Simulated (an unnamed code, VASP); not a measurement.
# Cross-check of SiO2 between VASP and the unnamed code

Wanted: the spread between two codes on one cell, functional and k mesh. The cell is taken from a series of runs on this material, whose earlier steps may have relaxed, scaled, displaced or heated it; both programs get it as it stands.

Program: the unnamed code. Level of theory: plane waves, with VASP 6.6.1 beside it; HSE06. Results are calculated unless marked as measured.

### Step 1. Starting point

It takes space group I2_12_12_1 (No. 24, orthorhombic). The conventional cell has a = 4.748 Å, b = 4.796 Å, c = 7.488 Å, α = 90.00°, β = 90.00°, γ = 90.00°. Nearest to Si lie 4 O at 1.61 Å. Nearest to O lie 2 Si at 1.61 Å. Nearest to O lie 2 Si at 1.61 Å. Farther neighbours and most contacts between anions are not listed.

Structure file:

```cif
data_structure
_symmetry_space_group_name_H-M 'I2_12_12_1'
_symmetry_Int_Tables_number 24
_cell_length_a 4.7481
_cell_length_b 4.7956
_cell_length_c 7.4880
_cell_angle_alpha 90.000
_cell_angle_beta 90.000
_cell_angle_gamma 90.000
_cell_volume 170.50
loop_
_atom_site_label
_atom_site_type_symbol
_atom_site_symmetry_multiplicity
_atom_site_Wyckoff_symbol
_atom_site_fract_x
_atom_site_fract_y
_atom_site_fract_z
_atom_site_occupancy
Si1 Si 4 c 0.50000 0.25000 0.37438 1
O1 O 4 a 0.38652 0.00000 0.25000 1
O2 O 4 b 0.75000 0.86366 0.00000 1
```

### Step 2. The unnamed code: single point, HSE06

The unnamed code runs on its PAW soft_1 files.

With cell and atoms fixed, the geometry can't cause a difference; cores, projectors, grids and the points listed under the comparison can.

File input.yaml:

```yaml
crystal:
  lattice:
    - [-2.3977905, 2.37405, 3.744]
    - [2.3977905, -2.37405, 3.744]
    - [2.3977905, 2.37405, -3.744]
  atoms:
    - { symbol: Si, position: [-0.0006167853, -0.0006167853, 0.0] }
    - { symbol: Si, position: [0.7506167853, 0.2506167853, 0.5] }
    - { symbol: O, position: [0.9884765799, 0.625, 0.8634765799] }
    - { symbol: O, position: [0.375, 0.238663142, 0.363663142] }
    - { symbol: O, position: [0.7615234201, 0.125, 0.1365234201] }
    - { symbol: O, position: [0.875, 0.011336858, 0.636336858] }
kpoints:
  mp_grid: { grid: [4, 4, 4] }
  band_path:
    path:
      - [0.0, 0.0, 0.0]
      - [0.0, 0.0, 0.5]
      - [0.25, 0.25, 0.25]
      - [0.0, 0.5, 0.0]
      - [0.5, 0.5, -0.5]
      - [0.35051897, 0.64948103, -0.35051897]
      - [-0.35051897, 0.35051897, 0.35051897]
      - [-0.20103795, 0.20103795, 0.5]
    npoints: 1
hamiltonian:
  xc: hse06
  pseudopotentials: { kind: paw, paw: { folder: soft_1 } }
scf:
  occupations: { method: fixed }
  n_extra_bands: 6
output:
  eigenvalues: true
  write_density: true
  write_potential: true
  elf: true
  volumetric_format: npy
```

Started as:

```console
$ dft run input.yaml --threads 3 --pin off --max-ram 92160MiB --backend cuda --events-out ev --progress --plain --runs-dir out --devices 1 --max-vram 13GiB
```

Numbers of over 12 decimals in the logs are rounded to 6 here.

The program printed:

```text
scf.n_extra_bands = 6 over 16 filled bands (N_el = 32.0): the run solves 22 bands
GPUs: using 1 of 1 available (devices: 1).
Engine: dft, x86_64-unknown-linux-gnu
Pseudopotentials: kind: paw
Pseudopotential: Si, paw, valence charge 4, recommended cutoff 420 eV (normal), soft_1/Si.paw
Pseudopotential: O, paw, valence charge 6, recommended cutoff 420 eV (normal), soft_1/O.paw
Functional definition: HSE06
  parameter a = 0.25
  parameter omega = 0.11/bohr
  exchange = pbe_x - a*pbe_x_sr(omega) + a*exact_x_sr(omega)
  correlation = pbe_c
davidson cushion auto → on  (no smearing: the cushion is to keep the highest requested band from converging to the state above it; pin scf.eigensolver.cushion to override)
device memory: the entry about to start is reckoned to put 0.8 GiB on a device that reports 35.9 GiB free (of which the cap on the GPU budget leaves the run 13.0 GiB)
GPU FFT provider: cuFFT
GPU libraries: cuBLAS 13.8.2, cuFFT 12.4.0, cuSOLVER 12.3.4
Crystal: 6 atoms, lattice volume = 85.250 Å³
Basis set: ecut = 420 eV, 1647 PW (Γ)
Bands: 22, of which v1, the nominal top of the filled ones, is band 16 counted from 1 (15 counted from 0)
Symmetry: 4 space group operations
Space group: I212121 (ITA 24), of the structure as read, at distance tolerance 4.4e-5 Å
k-points: 18 of 64 (time reversal used)
Non-local potential: Si, projectors of the file, l = 0: 2, l = 1: 2, l = 2: 1
Non-local potential: O, projectors of the file, l = 0: 2, l = 1: 2, l = 2: 1
PAW form: soft (Blöchl's): semilocal exchange-correlation on the pseudo side does not see the compensation charge
PAW frozen core: Si, regenerated for the run's functional, and the local potential with it (the file was generated under x = pbe(κ = 0.804, μ = 0.219515), c = pbe(β = 0.066725))
PAW frozen core: O, regenerated for the run's functional, and the local potential with it (the file was generated under x = pbe(κ = 0.804, μ = 0.219515), c = pbe(β = 0.066725))
PAW one-centre angular grid: Si, 110 points (default); XC on 64 Gauss nodes
PAW one-centre angular grid: O, 110 points (default); XC on 96 Gauss nodes
Initial density: superposition of atomic densities (chi_scale 0.1, normalization cell, long waves kept (reshape's long-wave potential 0.00 eV rms))
Initial wavefunctions: pseudopotential atomic-orbital guess
GPU buffer pool allocated for 46656 grid points (all kernels)
GPU transforms: local potential and band sums: pruned to the plane-wave sphere, on 36×36×36
Functional: x = pbe(κ = 0.804, μ = 0.219515), c = pbe(β = 0.066725), warm-up for x = pbe(κ = 0.804, μ = 0.219515) + 0.25 (exact − pbe) at short range (hse, ω = 0.207870 Å⁻¹), c = pbe(β = 0.066725); HSE06 as pw.x's `hse` composes it (authors' and Libxc's form: `xc: wpbeh`)
SCF iter   1: F=—  HF=-3551.564903 eV  |F-HF|=—  |Δ(HF+E_count)|=         —  Δρ=1.28e-1  dr2=1.25e1  ethr=1.00e-1  ⟨swp⟩=5.0  Hψ=1472  notcnv=0
preconditioner: auto → none  [insulator: Δε(μ)=7.590 eV  Ē_g=18.156 eV  n_scr=14 (ndim 8)  ℏωp=22.8 eV  f_vac=0.114]
SCF iter   2: F=—  HF=-3548.478782 eV  |F-HF|=—  |Δ(HF+E_count)|=    3.09e0  Δρ=6.50e-2  dr2=1.51e0  ethr=3.91e-2  ⟨swp⟩=3.2  Hψ=1170  notcnv=0
SCF iter   3: F=—  HF=-3548.106293 eV  |F-HF|=—  |Δ(HF+E_count)|=   3.72e-1  Δρ=2.07e-2  dr2=1.54e-1  ethr=4.73e-3  ⟨swp⟩=3.0  Hψ=1048  notcnv=0
iter 4 solved again at ethr=1.98e-5 eV; its pass at ethr=4.80e-4 eV (dr2=6.32e-3 eV) is discarded
SCF iter   4: F=—  HF=-3548.133340 eV  |F-HF|=—  |Δ(HF+E_count)|=   2.70e-2  Δρ=2.87e-3  dr2=7.15e-3  ethr=1.98e-5  ⟨swp⟩=3.9  Hψ=2184  notcnv=0  defer=1
SCF iter   5: F=-3548.130197 eV  HF=-3548.131050 eV  |F-HF|=8.53e-4  |Δ(HF+E_count)|=   2.29e-3  Δρ=1.22e-3  dr2=1.25e-3  ethr=1.98e-5  ⟨swp⟩=2.5  Hψ=897  notcnv=0
SCF 1 stopped early in 5 iterations: F = -3548.130197 eV  dr2 = 1.25e-3
  greatest PAW one-centre occupation: 0.862 electrons in one spin orbital (limit 2), on the O atom at site 5 (counted from 0), in its partial waves of l = 0
device memory: the entry about to start is reckoned to put 1.4 GiB on a device that reports 35.8 GiB free (of which the cap on the GPU budget leaves the run 13.0 GiB)
GPU FFT provider: cuFFT
GPU libraries: cuBLAS 13.8.2, cuFFT 12.4.0, cuSOLVER 12.3.4
Initial density: handed on by an earlier stage of this run
Initial wavefunctions: those handed on with the density
GPU buffer pool allocated for 46656 grid points (all kernels)
GPU transforms: local potential and band sums: pruned to the plane-wave sphere, on 36×36×36
Functional: x = pbe(κ = 0.804, μ = 0.219515) + 0.25 (exact − pbe) at short range (hse, ω = 0.207870 Å⁻¹), c = pbe(β = 0.066725); HSE06 as pw.x's `hse` composes it (authors' and Libxc's form: `xc: wpbeh`)
Exchange kernel: α = 0.2500, screened, ω = 0.2079 Å⁻¹, Wigner–Seitz truncation, v(0) = 1043.5858 eV·Å³, q-mesh 4×4×4, nearest image of the exchange supercell L = 18.99 Å, pair-density grid 20×20×20, without the augmentation charges, whose exchange is taken in its separable form by FFT convolution over the k-point mesh (sized by the pseudopotential files, 27×27×27 at the most), smooth part of the exact exchange by density-matrix convolution in up to 1.65 GiB of GPU memory as planned if the GPU has room (build and FFT work areas not counted)
Frozen-core exchange: fock
SCF iter   1: F=—  HF=-3548.853899 eV  |F-HF|=—  |Δ(HF+E_count)|=         —  Δρ=6.84e-3  dr2=3.57e-2  ethr=3.91e-5  ⟨swp⟩=7.3  Hψ=1848  notcnv=0
preconditioner: auto → none  [insulator: Δε(μ)=7.883 eV  Ē_g=19.328 eV  n_scr=14 (ndim 8)  ℏωp=22.8 eV  f_vac=0.220]
SCF iter   2: F=—  HF=-3548.843029 eV  |F-HF|=—  |Δ(HF+E_count)|=   1.09e-2  Δρ=2.81e-3  dr2=7.74e-3  ethr=3.91e-5  ⟨swp⟩=2.9  Hψ=914  notcnv=0
SCF iter   3: F=—  HF=-3548.849510 eV  |F-HF|=—  |Δ(HF+E_count)|=   6.48e-3  Δρ=1.13e-3  dr2=6.53e-4  ethr=2.11e-5  ⟨swp⟩=4.1  Hψ=1305  notcnv=0
SCF iter   4: F=—  HF=-3548.849473 eV  |F-HF|=—  |Δ(HF+E_count)|=   3.68e-5  Δρ=5.28e-4  dr2=2.03e-4  ethr=1.76e-6  ⟨swp⟩=3.1  Hψ=1145  notcnv=0
SCF iter   5: F=—  HF=-3548.849667 eV  |F-HF|=—  |Δ(HF+E_count)|=   1.94e-4  Δρ=4.04e-4  dr2=1.01e-4  ethr=5.76e-7  ⟨swp⟩=4.3  Hψ=1238  notcnv=0
SCF iter   6: F=-3548.849625 eV  HF=-3548.849626 eV  |F-HF|=1.38e-6  |Δ(HF+E_count)|=   4.08e-5  Δρ=6.08e-5  dr2=3.99e-6  ethr=3.13e-7  ⟨swp⟩=3.0  Hψ=994  notcnv=0
SCF 2 stopped early in 6 iterations: F = -3548.849625 eV  dr2 = 3.99e-6
  greatest PAW one-centre occupation: 0.865 electrons in one spin orbital (limit 2), on the O atom at site 5 (counted from 0), in its partial waves of l = 0
hybrid outer 1: dexx = +1.065e-2 eV, tail = 2.64e-5 eV
GPU FFT provider: cuFFT
GPU libraries: cuBLAS 13.8.2, cuFFT 12.4.0, cuSOLVER 12.3.4
GPU buffer pool allocated for 46656 grid points (all kernels)
GPU transforms: local potential and band sums: pruned to the plane-wave sphere, on 36×36×36
Exchange kernel: α = 0.2500, screened, ω = 0.2079 Å⁻¹, Wigner–Seitz truncation, v(0) = 1043.5858 eV·Å³, q-mesh 4×4×4, nearest image of the exchange supercell L = 18.99 Å, pair-density grid 20×20×20, without the augmentation charges, whose exchange is taken in its separable form by FFT convolution over the k-point mesh (sized by the pseudopotential files, 27×27×27 at the most), smooth part of the exact exchange by density-matrix convolution in up to 1.65 GiB of GPU memory as planned if the GPU has room (build and FFT work areas not counted)
Frozen-core exchange: fock
SCF iter   1: F=—  HF=-3548.849755 eV  |F-HF|=—  |Δ(HF+E_count)|=         —  Δρ=7.92e-5  dr2=2.86e-6  ethr=4.13e-7  ⟨swp⟩=3.3  Hψ=951  notcnv=0
preconditioner: auto → none  [insulator: Δε(μ)=7.869 eV  Ē_g=19.302 eV  n_scr=14 (ndim 8)  ℏωp=22.8 eV  f_vac=0.229]
SCF iter   2: F=—  HF=-3548.849755 eV  |F-HF|=—  |Δ(HF+E_count)|=   2.06e-7  Δρ=3.07e-5  dr2=6.82e-7  ethr=8.30e-9  ⟨swp⟩=4.9  Hψ=1471  notcnv=0
SCF iter   3: F=—  HF=-3548.849755 eV  |F-HF|=—  |Δ(HF+E_count)|=   1.07e-9  Δρ=1.92e-5  dr2=2.56e-7  ethr=1.49e-9  ⟨swp⟩=3.9  Hψ=1288  notcnv=0
SCF iter   4: F=—  HF=-3548.849755 eV  |F-HF|=—  |Δ(HF+E_count)|=   6.26e-8  Δρ=1.05e-5  dr2=1.05e-7  ethr=6.74e-10  ⟨swp⟩=2.0  Hψ=882  notcnv=0
iter 5 solved again at ethr=4.65e-12 eV; its pass at ethr=2.01e-10 eV (dr2=1.49e-9 eV) is discarded
SCF iter   5: F=-3548.849755 eV  HF=-3548.849755 eV  |F-HF|=1.35e-9  |Δ(HF+E_count)|=   2.13e-8  Δρ=2.00e-6  dr2=4.97e-8  ethr=4.65e-12  ⟨swp⟩=3.8  Hψ=2144  notcnv=0  defer=2
SCF 3 converged in 5 iterations: F = -3548.849755 eV  dr2 = 4.97e-8
hybrid outer 2: dexx = +3.931e-7 eV, tail = 1.05e-7 eV, Δε = 1.36e-3 eV (about 9.70e-5 eV left of the loop's levels)
the search or the solves at the SCF's close seem to have found levels that the self-consistency loop had missed (the run counts 1). By its estimate they hold under 1e-12 electrons; where the run keeps them, the occupations were computed again with them
device memory: the entry about to start is reckoned to put 0.5 GiB on a device that reports 35.8 GiB free (of which the cap on the GPU budget leaves the run 13.0 GiB)
NSCF: frozen V_eff on 8 k-points
hybrid SCF converged: 2 outer / 11 inner (+5 warm-up), last move |dexx| = 3.93e-7 eV, tail = 1.05e-7 eV
Stability not checked: this state was not tested for a lower state beside it, because the functional holds exact exchange (a hybrid, or Hartree-Fock), whose exchange loop this test does not read (fock_operator; see scf.lower_state_search)
Free energy (F): -3548.849755 eV
Frozen-core exchange: fock
Harris-Foulkes:  -3548.849755 eV  (|F-HF|=1.35e-9)
Internal energy: -3548.849755 eV  (E = F + TS)
E sigma→0 (E₀):  -3548.849755 eV
Fermi energy:    -0.228832 eV
--- Per-component energies (eV) ---
  E_band       = -234.370616
  E_kinetic    = 784.058756
  E_local      = -2234.460224  (includes V_loc(G=0)·N_el)
  E_nonlocal   = 248.257262
  E_hartree    = 838.782540
  E_xc         = -324.075750
  E_vxc        = -371.724874  (∫ρ·V_xc dr)
  E_exx        = -92.289259  (= α·E_x^exact, valence–valence)
  E_paw        = -1666.549122  (= ΣΔE_a)
  E_vpaw       = -153.495108  (= ΣTr[D̂ρ^β])
  E_aug_tail   = 0.003321  (compensation charges beyond the density's cutoff)
  E_ewald      = -1102.352407
  E_core_change = -0.224872  (= ΣΔE_core)
  E_smearing   = -0.000000  (= −TS)
  E_closure    = 0.000000  (closes the sum)
  Σ components = -3548.849755   (vs F -3548.849755, Δ=0.00e0)
--- Band table (eV; the first three rows and the last of 18) ---
  k-point 0: bands = [... 12 lower, -1.7107, -1.2285, -0.2359, -0.2288, 7.6404, 10.5214, 13.0325, 13.1531, ... 2 higher]
  k-point 1: bands = [... 12 lower, -1.6842, -1.0172, -0.3735, -0.3558, 8.9609, 11.4397, 11.9647, 12.4175, ... 2 higher]
  k-point 2: bands = [... 12 lower, -1.1556, -1.1203, -0.5397, -0.5300, 11.1241, 11.1395, 12.1322, 12.1443, ... 2 higher]
  k-point 17: bands = [... 12 lower, -1.8557, -1.8488, -0.4259, -0.3816, 10.6635, 10.7390, 11.7552, 11.7931, ... 2 higher]
```

Elapsed: 20 s, on 1 × NVIDIA H100 80GB HBM3 (shared by up to 6 runs) with 3 threads of AMD EPYC 7R13 (Zen 3), shared host; peak memory 1.2 GiB.

(Part 1 of 2 ends here.)

[Lines on the potential files, build, host, timing and source positions are cut from VASP's logs without a mark.]

[Logs are printed without paths, hosts, clocks, repeated set-up lines and the standing remarks that a program may print on its own settings, such as how far it seeks lower states.]

[Hosts, paths, dates, database ids (printed as entryN), source tags and the programs' standing remarks are cut or masked in the printed files.]

[VASP runs that did not converge can be left out without a line of their own.]
